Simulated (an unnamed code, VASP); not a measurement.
# CoSi2 in two plane-wave programs, part 2 of 2

One calculation is typed for both programs; each brings its own data sets. How far apart do they land? The cell is taken from a series of runs on this material, whose earlier steps may have relaxed, scaled, displaced or heated it; both programs get it as it stands.

VASP 6.6.1 and the unnamed code.

So far: Starting point; VASP: zone-centre phonons, PBEsol.

## (3) the unnamed code: zone-centre phonons, PBEsol

Level of this step: the unnamed code beside VASP: Kohn-Sham DFT, plane waves, PBEsol (unnamed code).

The unnamed code runs on its PAW soft_1 files.

The same cell, functional, mesh and smearing now go to the unnamed code, which takes its cutoff from its data sets.

Contents of input.yaml:

```yaml
crystal:
  lattice:
    - [-0.0446067206, 2.6211934929, 2.7061182625]
    - [2.6211934929, -0.0446067206, 2.7061182625]
    - [2.5765867723, 2.5765867723, 0.0]
  atoms:
    - { symbol: Si, position: [0.2557574431, 0.2557574431, 0.2442425569] }
    - { symbol: Si, position: [0.7442425569, 0.7442425569, 0.7557574431] }
    - { symbol: Co, position: [0.0, 0.0, 0.0] }
kpoints:
  mp_grid: { grid: [16, 16, 16] }
hamiltonian:
  xc: pbesol
  pseudopotentials: { kind: paw, paw: { folder: soft_1 }, xc_functional: pbe }
scf:
  occupations: { method: methfessel_paxton, width: 0.2 }
output:
  eigenvalues: true
phonons:
  method: dfpt
```

Started as:

```console
$ dft run input.yaml --threads 4 --pin off --max-ram 10240MiB --backend cpu --events-out ev --progress --plain --runs-dir out
```

Numbers of over 12 decimals in the logs are rounded to 6 here.

The program printed:

```text
zone centre: on kpoints.mp_grid the ground state, and the responses unless they are solved on pairs of k-points, stand on 1098 of the mesh's 4096 k-points, reduced under 2 symmetry operations, with k and −k counted as one. Each operation leaves every solved displacement unchanged or reverses it
Engine: dft, x86_64-unknown-linux-gnu
Pseudopotentials: kind: paw
Pseudopotential: Si, paw, valence charge 4, recommended cutoff 420 eV (normal), soft_1/Si.paw
Pseudopotential: Co, paw, valence charge 17, recommended cutoff 420 eV (normal), soft_1/Co.paw
Functional definition: PBEsol
  exchange = pbesol_x
  correlation = pbesol_c
Crystal: 3 atoms, lattice volume = 37.175 Å³
Basis set: ecut = 420 eV, 721 PW (Γ), exchange–correlation on 54×54×54 points (8 copies of the dense FFT grid, shifted against one another)
Bands: 17, of which v1, the nominal top of the filled ones, is band 13 counted from 1 (12 counted from 0)
Symmetry: 8 space group operations
k-points: 1098 of 4096 (irreducible under 2 space group operations, time reversal used)
Non-local potential: Si, projectors of the file, l = 0: 2, l = 1: 2, l = 2: 1
Non-local potential: Co, projectors of the file, l = 0: 3, l = 1: 2, l = 2: 3, l = 3: 1
PAW form: soft (Blöchl's): semilocal exchange-correlation on the pseudo side does not see the compensation charge
PAW frozen core: Si, regenerated for the run's functional, and the local potential with it (the file was generated under x = pbe(κ = 0.804, μ = 0.219515), c = pbe(β = 0.066725))
PAW frozen core: Co, regenerated for the run's functional, and the local potential with it (the file was generated under x = pbe(κ = 0.804, μ = 0.219515), c = pbe(β = 0.066725))
PAW one-centre angular grid: Si, 110 points (default); XC on 64 Gauss nodes
PAW one-centre angular grid: Co, 590 points (default); XC on 64 Gauss nodes
Initial density: superposition of atomic densities (chi_scale 0.1, normalization cell, long waves kept (reshape's long-wave potential 0.00 eV rms))
Initial wavefunctions: pseudopotential atomic-orbital guess
Functional: x = pbesol(κ = 0.804, μ = 0.123457), c = pbesol(β = 0.046)
SCF iter   1: F=—  HF=-6338.918492 eV  |F-HF|=—  |Δ(HF+E_count)|=         —  Δρ=1.37e-1  dr2=7.82e0  ethr=3.10e-3  ⟨swp⟩=5.1  Hψ=95371  notcnv=0
preconditioner: auto → Kerker (q_TF=auto, 2.554 Å⁻¹)  [metal: Δε(μ)=0.008 eV  Ē_g=8.958 eV  σ=0.200 eV  W_gap=0.03  n_scr=14 (ndim 8)  ℏωp=25.1 eV  f_vac=0.000  D(μ)=0.88/eV (n_scr^D=4)]
SCF iter   2: F=—  HF=-6338.192524 eV  |F-HF|=—  |Δ(HF+E_count)|=   7.26e-1  S|Δr|=    0.00e0  Δρ=5.93e-2  dr2=2.02e0  ethr=3.10e-3  ⟨swp⟩=2.8  Hψ=39311  notcnv=0  defer=189
SCF iter   3: F=—  HF=-6337.730928 eV  |F-HF|=—  |Δ(HF+E_count)|=   4.62e-1  S|Δr|=    0.00e0  Δρ=2.09e-2  dr2=2.25e-1  ethr=3.10e-3  ⟨swp⟩=2.1  Hψ=32534  notcnv=0  defer=189
SCF iter   4: F=—  HF=-6337.703723 eV  |F-HF|=—  |Δ(HF+E_count)|=   2.72e-2  S|Δr|=    0.00e0  Δρ=9.82e-3  dr2=2.58e-2  ethr=9.01e-4  ⟨swp⟩=1.1  Hψ=27538  notcnv=0  defer=175
SCF iter   5: F=—  HF=-6337.702939 eV  |F-HF|=—  |Δ(HF+E_count)|=   7.85e-4  S|Δr|=    0.00e0  Δρ=3.51e-3  dr2=5.79e-3  ethr=1.03e-4  ⟨swp⟩=1.1  Hψ=19223  notcnv=0  defer=173
SCF iter   6: F=—  HF=-6337.702140 eV  |F-HF|=—  |Δ(HF+E_count)|=   7.99e-4  S|Δr|=    0.00e0  Δρ=9.23e-4  dr2=5.10e-4  ethr=2.32e-5  ⟨swp⟩=1.0  Hψ=18598  notcnv=0  defer=173
SCF iter   7: F=—  HF=-6337.702112 eV  |F-HF|=—  |Δ(HF+E_count)|=   2.77e-5  S|Δr|=    0.00e0  Δρ=1.44e-4  dr2=1.28e-5  ethr=2.04e-6  ⟨swp⟩=2.1  Hψ=27732  notcnv=0  defer=173
SCF iter   8: F=—  HF=-6337.702111 eV  |F-HF|=—  |Δ(HF+E_count)|=   1.00e-6  S|Δr|=    0.00e0  Δρ=1.74e-5  dr2=1.64e-7  ethr=5.12e-8  ⟨swp⟩=2.1  Hψ=23426  notcnv=0  defer=173
SCF iter   9: F=—  HF=-6337.702111 eV  |F-HF|=—  |Δ(HF+E_count)|=   9.89e-8  S|Δr|=    0.00e0  Δρ=4.55e-6  dr2=5.87e-9  ethr=6.54e-10  ⟨swp⟩=2.0  Hψ=27428  notcnv=0  defer=173
SCF iter  10: F=—  HF=-6337.702111 eV  |F-HF|=—  |Δ(HF+E_count)|=  8.06e-10  S|Δr|=    0.00e0  Δρ=5.07e-7  dr2=9.98e-11  ethr=2.35e-11  ⟨swp⟩=2.4  Hψ=29675  notcnv=0  defer=173
SCF iter  11: F=-6337.702111 eV  HF=-6337.702111 eV  |F-HF|=0.00e0  |Δ(HF+E_count)|=  2.18e-11  S|Δr|=    0.00e0  Δρ=1.22e-7  dr2=5.00e-12  ethr=1.00e-12  ⟨swp⟩=6.8  Hψ=87327  notcnv=0
SCF 1 converged in 11 iterations: F = -6337.702111 eV  dr2 = 5.00e-12
  greatest PAW one-centre occupation: 1.000 electrons in one spin orbital (limit 2), on the Co atom at site 2 (counted from 0), in its partial waves of l = 1
DFPT response loops at Γ: preconditioner auto → Kerker (q_TF=auto, 2.554 Å⁻¹) (partly filled bands, converged f_vac=0.000); β = 1.00, the filter's whole step (`scf.mixing.beta` (0.50) is not read by the response loops under this deck's `scf.mixing.preconditioner`; to damp them name `kerker` or `kerker_dos`, under which they read `scf.mixing.beta`, and type it under 1.00, their step now; both keys bind the ground state too); Broyden in place of MSR1
SCF converged after 11 iterations
Stability not checked: this state was not tested for a lower state beside it, because cold or Methfessel-Paxton smearing, or corrected tetrahedra, fill the levels in a way that the test cannot read (fill_not_monotonic; see scf.lower_state_search)
Free energy (F): -6337.702111 eV
Harris-Foulkes:  -6337.702111 eV  (|F-HF|=0.00e0)
Internal energy: -6337.702585 eV  (E = F + TS)
E sigma→0 (E₀):  -6337.702229 eV
Entropy (-TS):   0.000474 eV (0.158 meV/atom)
Fermi energy:    13.300069 eV
--- Per-component energies (eV) ---
  E_band       = -274.357827
  E_kinetic    = 386.489234
  E_local      = -3872.784839  (includes V_loc(G=0)·N_el)
  E_nonlocal   = 481.385555
  E_hartree    = 1757.043584
  E_xc         = -209.073565
  E_vxc        = -221.520400  (∫ρ·V_xc dr)
  E_paw        = -2536.721863  (= ΣΔE_a)
  E_vpaw       = -562.014682  (= ΣTr[D̂ρ^β])
  E_aug_tail   = 0.000025  (compensation charges beyond the density's cutoff)
  E_ewald      = -2344.292258
  E_core_change = 0.251541  (= ΣΔE_core)
  E_smearing   = 0.000474  (= −TS)
  E_closure    = 0.000000  (closes the sum)
  Σ components = -6337.702111   (vs F -6337.702111, Δ=0.00e0)
--- Band table (eV; the first three rows and the last of 1098) ---
  k-point 0: bands = [... 9 lower, 11.3757, 14.3413, 16.4742, 16.5724, 16.5966, 16.8906, 17.1159, 17.2210]
  k-point 1: bands = [... 9 lower, 11.3537, 14.4312, 15.6433, 15.9824, 16.4496, 17.1246, 17.4745, 18.1861]
  k-point 2: bands = [... 9 lower, 11.2967, 14.2690, 14.9279, 15.4573, 15.8918, 17.5708, 17.6680, 18.5384]
  k-point 1097: bands = [... 9 lower, 11.1907, 11.1973, 11.2447, 11.9355, 15.1400, 16.3778, 21.8975, 23.2265]
--- Phonons (Γ-DFPT): 4 representative perturbations + reference, on 1098 of 4096 k-points (Σ response iterations 14) ---
  k mesh reduced under 2 symmetry operations, with k and −k counted as one. Each operation leaves every solved displacement unchanged or reverses it
  ASR residual: 5.956e-5 → 0.000e0 eV/Å²; symmetrization residual: 3.300e-6 eV/Å²
  ASR residual per site (eV/Å²): 2.51e-5 2.51e-5 5.96e-5
  Γ frequencies (cm⁻¹): 0.00 0.00 0.00 333.33 341.85 347.76 348.81 353.54 359.59
  non-analytic LO–TO correction: not included (Born effective charges unavailable; polar crystals: no LO–TO splitting at Γ)
```

Run time: 3.2 min. Hardware: 4 threads of Intel Xeon at 2.50GHz (Skylake/Cascade Lake), shared host; peak memory 2.2 GiB.

The column dr2 measures how far the density is from self-consistency, as an energy; F and HF (Harris–Foulkes) agree once it is small.

## (4) Differences

Known differences besides the potentials themselves: the data sets hold 25 valence electrons in the unnamed code (on its PAW soft_1 files) and 17 in VASP; the cutoff is 420 eV in the unnamed code and 600 eV in VASP; the unnamed code makes its cores anew for this functional, VASP keeps those of its PBE data sets. Total energies have different zeros and are not compared.

Compared:

```tsv
quantity	unnamed code	VASP	difference
optical mode 1 (cm⁻¹)	333.3	334.1	-0.22 %
optical mode 2 (cm⁻¹)	341.9	344.1	-0.66 %
optical mode 3 (cm⁻¹)	347.8	349.6	-0.53 %
optical mode 4 (cm⁻¹)	348.8	350.2	-0.41 %
optical mode 5 (cm⁻¹)	353.5	355.4	-0.53 %
optical mode 6 (cm⁻¹)	359.6	360.4	-0.23 %
```

Modes are paired by rising frequency, not by their patterns, so a pair may set unlike modes beside each other; they are those without the splitting of longitudinal modes.

## (5) What came out

| Item | Value |
| --- | --- |
| r.m.s. difference of the optical zone-centre modes, each program's sorted by frequency (zone-centre phonons, PBEsol) | 1.6 cm⁻¹ |
| difference in optical mode 2 (zone-centre phonons, PBEsol) | -0.7 % |

What this shows: The r.m.s. difference of the optical zone-centre modes, each program's sorted by frequency is 1.6 cm⁻¹ (zone-centre phonons, PBEsol). The data sets hold unlike numbers of valence electrons (25 in the unnamed code and 17 in VASP), so part of the differences may come from the potentials. Among the rows given in per cent, the largest difference of the zone-centre phonons, PBEsol pair is in optical mode 2, -0.7 %. Such differences can come from data sets, numerical settings and the points named under the comparisons, not from the functional's error against experiment.

[Lines on the potential files, build, host, timing and source positions are cut from VASP's logs without a mark.]

[Logs are printed without paths, hosts, clocks, repeated set-up lines and the standing remarks that a program may print on its own settings, such as how far it seeks lower states.]

[Hosts, paths, dates, database ids (printed as entryN), source tags and the programs' standing remarks are cut or masked in the printed files.]

[VASP runs that did not converge can be left out without a line of their own.]
